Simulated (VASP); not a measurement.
# Si (P6_3/mmc) in VASP: a series of runs

The runs below take Si through relaxation of cell and atoms, relaxation of shape and atoms at fixed volume, with PBE.

All numbers are computed with VASP 6.6.1; they aren't measurements. Logs are shortened: lines on timing, memory, paths and dates and some standing lists are left out, and cuts for length are marked.

## Step 1: The cell of the first run

Symmetry: P6_3/mmc, No. 194, hexagonal system. The conventional cell has a = 2.666 Å, b = 2.666 Å, c = 4.506 Å, α = 90.00°, β = 90.00°, γ = 120.00°. Within 3.5 Å of Si (site symmetry -6m2) lie 12 Si at 2.67 to 2.73 Å.

## Step 2: Relaxation of cell and atoms, PBE

File INCAR:

```
  PREC = Accurate
  ENCUT = 600
  EDIFF = 1E-7
  ISMEAR = 0
  SIGMA = 0.1
  LREAL = F
  LASPH = T
  NELM = 60
  ALGO = Normal
  ISIF = 3
  LWAVE = F
  LCHARG = F
  GGA = PE
  IBRION = 2
  NSW = 100
  EDIFFG = -0.005
```

File KPOINTS:

```
regular mesh
0
Gamma
  18 18 10
```

File POSCAR:

```
Si
1.0
    2.6655775094      0.0000000000      0.0000000000
   -1.3327887547      2.3084578389      0.0000000000
    0.0000000000      0.0000000000      4.5062692700
Si
2
Direct
    0.3333333300      0.6666666700      0.2500000000
    0.6666666700      0.3333333300      0.7500000000
```

Potentials or basis: VASP PAW PBE potentials, release 64 (Si).

Run with:

```console
cat potpaw_PBE.64/Si/POTCAR > POTCAR
mpirun -np 1 vasp_std > vasp.out
```

OUTCAR:

```text
PREC = Accurate
   ENCUT = 600
   EDIFF = 1E-7
   ISMEAR = 0
   LREAL = F
   LASPH = T
   NELM = 60
   ISIF = 3
   GGA = PE
   IBRION = 2
   NSW = 100
   EDIFFG = -0.005

 ion  position               nearest neighbor table
   1  0.333  0.667  0.250-   2 2.73   2 2.73   2 2.73   2 2.73   2 2.73   2 2.73
   2  0.667  0.333  0.750-   1 2.73   1 2.73   1 2.73   1 2.73   1 2.73   1 2.73

  LATTYP: Found a hexagonal cell.
 ALAT       =     2.6655775094
 C/A-ratio  =     1.6905414508

  Lattice vectors:

 A1 = (   2.6655775094,   0.0000000000,   0.0000000000)
 A2 = (  -1.3327887547,   2.3084578389,   0.0000000000)
 A3 = (   0.0000000000,   0.0000000000,   4.5062692700)

Analysis of symmetry for initial positions (statically):
=====================================================================
 Subroutine PRICEL returns:
 Original cell was already a primitive cell.

 Routine SETGRP: Setting up the symmetry group for a
 hexagonal supercell.

 Subroutine GETGRP returns: Found 24 space group operations
 (whereof 12 operations were pure point group operations)
 out of a pool of 24 trial point group operations.

The static configuration has the point symmetry D_3d.
 The point group associated with its full space group is D_6h.

Analysis of symmetry for dynamics (positions and initial velocities):
=====================================================================
 Subroutine PRICEL returns:
 Original cell was already a primitive cell.

 Routine SETGRP: Setting up the symmetry group for a
 hexagonal supercell.

 Subroutine GETGRP returns: Found 24 space group operations
 (whereof 12 operations were pure point group operations)
 out of a pool of 24 trial point group operations.

The dynamic configuration has the point symmetry D_3d.
 The point group associated with its full space group is D_6h.

 Subroutine INISYM returns: Found 24 space group operations
 (whereof 12 operations are pure point group operations),
 and found     1 'primitive' translations

----------------------------------------------------------------------------------------

                                     Primitive cell

  volume of cell :      27.7288

  direct lattice vectors                    reciprocal lattice vectors
     2.665577509  0.000000000  0.000000000     0.375153225  0.216594816  0.000000000
    -1.332788755  2.308457839  0.000000000     0.000000000  0.433189631  0.000000000
     0.000000000  0.000000000  4.506269270     0.000000000  0.000000000  0.221913059

  length of vectors
     2.665577509  2.665577509  4.506269270     0.433189631  0.433189631  0.221913059

  position of ions in fractional coordinates (direct lattice)
     0.333333330  0.666666670  0.250000000
     0.666666670  0.333333330  0.750000000

  ion indices of the primitive-cell ions
   primitive index   ion index
                 1           1
                 2           2

----------------------------------------------------------------------------------------

 KPOINTS: regular mesh

Automatic generation of k-mesh.
 Grid dimensions read from file:
 generate k-points for:   18   18   10

 Generating k-lattice:

  Cartesian coordinates                     Fractional coordinates (reciprocal lattice)
     0.020841846  0.012033045  0.000000000     0.055555556  0.000000000  0.000000000
     0.000000000  0.024066091  0.000000000     0.000000000  0.055555556  0.000000000
     0.000000000  0.000000000  0.022191306     0.000000000  0.000000000  0.100000000

  Length of vectors
     0.024066091  0.024066091  0.022191306

  Shift w.r.t. Gamma in fractional coordinates (k-lattice)
     0.000000000  0.000000000  0.000000000

 Subroutine IBZKPT returns following result:
 ===========================================

 Found    222 irreducible k-points:

 Following reciprocal coordinates:
            Coordinates               Weight
  0.000000  0.000000  0.000000      1.000000
  0.055556 -0.000000  0.000000      6.000000
  0.111111 -0.000000  0.000000      6.000000
  0.166667  0.000000  0.000000      6.000000
  0.222222  0.000000  0.000000      6.000000
  0.277778  0.000000  0.000000      6.000000
[... 16 lines left out ...]
  0.333333  0.111111  0.000000     12.000000
  0.388889  0.111111  0.000000     12.000000
 [... further k-points ...]
   k-points           NKPTS =    222   k-points in BZ     NKDIM =    222   number of bands    NBANDS=      8
   number of dos      NEDOS =    301   number of ions     NIONS =      2
   total plane-waves  NPLWV =  20736
   dimension x,y,z NGX =    24 NGY =   24 NGZ =   36
   dimension x,y,z NGXF=    48 NGYF=   48 NGZF=   72
   ions per type =               2
   NGX,Y,Z   is equivalent  to a cutoff of  14.97, 14.97, 13.28 a.u.
   NGXF,Y,Z  is equivalent  to a cutoff of  29.94, 29.94, 26.56 a.u.
 SYSTEM =  unknown system
   PREC   = accura    normal or accurate (medium, high low for compatibility)
   ISTART =      0    job   : 0-new  1-cont  2-samecut
   ICHARG =      2    charge: 1-file 2-atom 10-const
   ISPIN  =      1    spin polarized calculation?
   LNONCOLLINEAR =      F non collinear calculations
   LSORBIT =      F    spin-orbit coupling
   LASPH  =      T    aspherical Exc in radial PAW
   ENCUT  =  600.0 eV  44.10 Ry    6.64 a.u.   5.32  5.32  9.00*2*pi/ulx,y,z
   NELM   =     60;   NELMIN=  2; NELMDL= -5     # of ELM steps
   EDIFF  = 0.1E-06   stopping-criterion for ELM
   LREAL  =      F    real-space projection
   EDIFFG = -.5E-02   stopping-criterion for IOM
   NSW    =    100    number of steps for IOM
   IBRION =      2    ionic relax: 0-MD 1-quasi-New 2-CG
   NFREE  =      1    steps in history (QN), initial steepest desc. (CG)
   ISIF   =      3    stress and relaxation
   ISYM   =      2    0-nonsym 1-usesym 2-fastsym
   POTIM  = 0.5000    time-step for ionic-motion
   TEBEG  =    0.0;   TEEND  =   0.0 temperature during run
   PSTRESS=    0.0 pullay stress
   NELECT =       8.0000    total number of electrons
   NUPDOWN=      -1.0000    fix difference up-down
   EMIN   =  10.00;   EMAX   =-10.00  energy-range for DOS
   EFERMI =   0.00;   METHOD = LEGACY
   ISMEAR =     0;   SIGMA  =   0.10  broadening in eV -4-tet -1-fermi 0-gaus
   EFERMI_NEDOS =   21; number of points for ismear=-14 and -15
   IALGO  =     38    algorithm
   IMIX   =      4    mixing-type and parameters
     AMIX     =   0.40;   BMIX     =  1.00
     AMIX_MAG =   1.60;   BMIX_MAG =  1.00
  volume/ion in A,a.u.               =      13.86        93.56
  Fermi-wavevector in a.u.,A,eV,Ry     =   1.081753  2.044216 15.921389  1.170189
  Thomas-Fermi vector in A             =   2.217777
   LORBIT       =      0    0 simple, 1 ext, 2 COOP (PROOUT), +10 PAW based schemes
   GGA     = PE    functional components
   LHFCALC =     F    Hartree Fock is set to
   AEXX    =    0.0000 exact exchange contribution
   IVDW    =     0    specifies the selected vdW correction
   LEPSILON=     F    determine dielectric tensor
   LRPA    =     F    only Hartree local field effects (RPA)
 conjugate gradient relaxation of ions
 non-spin polarized calculation
 Gauss-broadening in eV      SIGMA  =   0.10
  energy-cutoff  :      600.00
  volume of cell :       27.73
 maximum number of plane-waves:       942
 NGX is ok and might be reduce to    24
   NGX = 11   NGY = 11   NGZ = 19

--------------------------------------- Ionic step        1  -------------------------------------------

 number of electron       8.0000001 magnetization

 Free energy of the ion-electron system (eV)
  ---------------------------------------------------
  ext. energy  EPLUGINS =         0.00000000
  ---------------------------------------------------
  free energy    TOTEN  =        -9.82828116 eV

  energy without entropy =       -9.82397935  energy(sigma->0) =       -9.82613026

------------------------ aborting loop because EDIFF is reached ----------------------------------------

  FORCE on cell =-STRESS in cart. coord.  units (eV):
  Direction    XX          YY          ZZ          XY          YZ          ZX
  --------------------------------------------------------------------------------------
  -------------------------------------------------------------------------------------
  Total        0.4907418      0.4907418      0.7108277     -0.0000000      0.0000000      0.0000000
  in kB       28.3552348     28.3552348     41.0718727     -0.0000000      0.0000000      0.0000000
  external PRESSURE =      32.5941141 kB  Pullay stress =       0.0000000 kB
[... 129 lines left out ...]
  energy  without entropy=       -9.8353119048  energy(sigma->0) =       -9.83714432

--------------------------------------- Ionic step        5  -------------------------------------------

 number of electron       8.0000000 magnetization

 Free energy of the ion-electron system (eV)
  ---------------------------------------------------
  ext. energy  EPLUGINS =         0.00000000
  ---------------------------------------------------
  free energy    TOTEN  =        -9.83910433 eV

  energy without entropy =       -9.83584985  energy(sigma->0) =       -9.83747709

 E-fermi :  10.2483     XC(G=0): -11.2228

 val. band max:       10.2418668747   @ k =   0.3889   0.1667   0.1000
 cond. band min:      10.2710077543   @ k =   0.5000  -0.0000   0.0000
 fundamental gap:      0.0291408796
 Fermi energy:        10.2483272434

 k-point     1 :       0.0000    0.0000    0.0000
  band No.  band energies     occupation
      1      -4.2611      2.00000
      2       1.9556      2.00000
      3       3.0718      2.00000
      4      19.2700      0.00000
      5      19.2700      0.00000
      6      20.3852      0.00000
      7      20.5550      0.00000
      8      20.5550      0.00000
[... 243 lines left out ...]
 k-point    24 :       0.3889    0.1111    0.0000
  band No.  band energies     occupation
      1       1.2077      2.00000
      2       4.1521      2.00000
      3       7.3235      2.00000
      4       8.1812      2.00000
      5      10.1142      1.94213
      6      11.2027      0.00000
      7      11.3694      0.00000
      8      16.6490      0.00000

 [... further k-points ...]
[... 5 lines left out ...]
  --------------------------------------------------------------------------------------
  -------------------------------------------------------------------------------------
  Total        0.0010514      0.0010514     -0.0072976     -0.0000000     -0.0000000      0.0000000
  in kB        0.0586352      0.0586352     -0.4069623     -0.0000000     -0.0000000      0.0000000
  external PRESSURE =      -0.0965640 kB  Pullay stress =       0.0000000 kB
[... 17 lines left out ...]
  FREE ENERGIE OF THE ION-ELECTRON SYSTEM (eV)
  ---------------------------------------------------
  free  energy   TOTEN  =        -9.8391043322 eV

  energy  without entropy=       -9.8358498473  energy(sigma->0) =       -9.83747709

 reached required accuracy - stopping structural energy minimisation
```

Run time: 65 s. Hardware: 1 thread of Intel Xeon Platinum 8488C (Sapphire Rapids), shared host; peak memory 0.18 GiB.

What came out:

| Quantity | Value |
| --- | --- |
| Free energy | -9.8391 eV |
| Relaxed volume | 14.37 Å³/atom |
| Relaxed cell | a = 2.685 Å, b = 2.685 Å, c = 4.601 Å, α = 90.00°, β = 90.00°, γ = 120.00° |
| Space group after relaxing (to 0.05 Å) | P6_3/mmc (No. 194) |
| Energy gained by relaxing | 5.4 meV/atom |
| Ionic steps | 5 |
| Pressure after relaxing | 0.0 GPa |
| Band gap on the k mesh | zero (band 4 reaches 19.27 eV, above the bottom of band 5 at 6.66 eV) |

Step by step:
| step | energy change (eV) | largest force (eV/Å) | pressure (GPa) | volume (Å³) |
| --- | --- | --- | --- | --- |
| 1 | 0.0000 | 0.0000 | 3.26 | 27.73 |
| 2 | -0.0101 | 0.0000 | -0.49 | 28.88 |
| 3 | -0.0102 | 0.0000 | -0.09 | 28.74 |
| 4 | -0.0107 | 0.0000 | -0.04 | 28.73 |
| 5 | -0.0108 | 0.0000 | -0.01 | 28.73 |

Final structure:
```
Si
1.0
     2.68514    0.00000    0.00000
    -1.34257    2.32540    0.00000
     0.00000    0.00000    4.60121
Si
2
Direct
  0.33333 0.66667 0.25000
  0.66667 0.33333 0.75000
```

## Step 3: Relaxation of shape and atoms at fixed volume, PBE (volume scaled by 0.97)

File INCAR:

```
ALGO = Normal ; EDIFF = 1E-6
EDIFFG = -0.01 ; ENCUT = 600
GGA = PE ; IBRION = 2
ISIF = 4 ; ISMEAR = 0
LASPH = True ; LCHARG = False
LREAL = False ; LWAVE = False
NELM = 80 ; NSW = 50
PREC = Accurate ; SIGMA = 0.1
```

File KPOINTS:

```
k-points
0
Gamma
  18 18 10
```

File POSCAR:

```
Si
1.0
    2.6585451218      0.0000000000      0.0000000000
   -1.3292725609      2.3023676125      0.0000000000
    0.0000000000      0.0000000000      4.5533908803
Si
2
Direct
    0.3333333333      0.6666666667      0.2500000000
    0.6666666667      0.3333333333      0.7500000000
```

Potentials or basis: VASP PAW PBE potentials, release 64 (Si).

Run with:

```console
cat potpaw_PBE.64/Si/POTCAR > POTCAR
mpirun -np 1 vasp_std > vasp.out
```

Wall time 18 s (1 thread of Intel Xeon Platinum 8488C (Sapphire Rapids), shared host); peak memory 0.18 GiB.

Results (log left out):

- Free energy: -9.8318 eV
- Pressure after relaxing: 2.8 GPa
- Band gap on the k mesh: zero (band 4 reaches 19.93 eV, above the bottom of band 5 at 6.95 eV)

Stress tensor (GPa, compression positive):
```
2.86 0.00 0.00
0.00 2.86 0.00
0.00 0.00 2.73
```

Final structure:
```
Si
1.0
     2.65855    0.00000    0.00000
    -1.32927    2.30237    0.00000
     0.00000    0.00000    4.55339
Si
2
Direct
  0.33333 0.66667 0.25000
  0.66667 0.33333 0.75000
```

Levels at points of the mesh, in eV from the Fermi level:
| k point | band 1 | band 2 | band 3 | band 4 | band 5 | band 6 | band 7 | band 8 |
| --- | --- | --- | --- | --- | --- | --- | --- | --- |
| (0.00, 0.00, 0.00) | -14.80 | -8.39 | -7.39 | 9.27 | 9.27 | 10.48 | 10.49 | 10.49 |
| (0.50, 0.00, 0.00) | -8.31 | -7.78 | -2.02 | -1.62 | -1.55 | -0.08 | 3.93 | 6.07 |
| (0.00, 0.00, 0.50) | -13.06 | -13.06 | 0.41 | 0.41 | 10.61 | 10.61 | 10.61 | 10.61 |
| (0.50, 0.00, 0.50) | -6.64 | -6.64 | -6.07 | -6.07 | 5.42 | 5.42 | 5.73 | 5.73 |

Caveat: the cell differs from its parent crystal (volume scaled by 0.97); the relaxation stopped at its first step, so nothing moved.

(Part 1 of 2 ends here.)
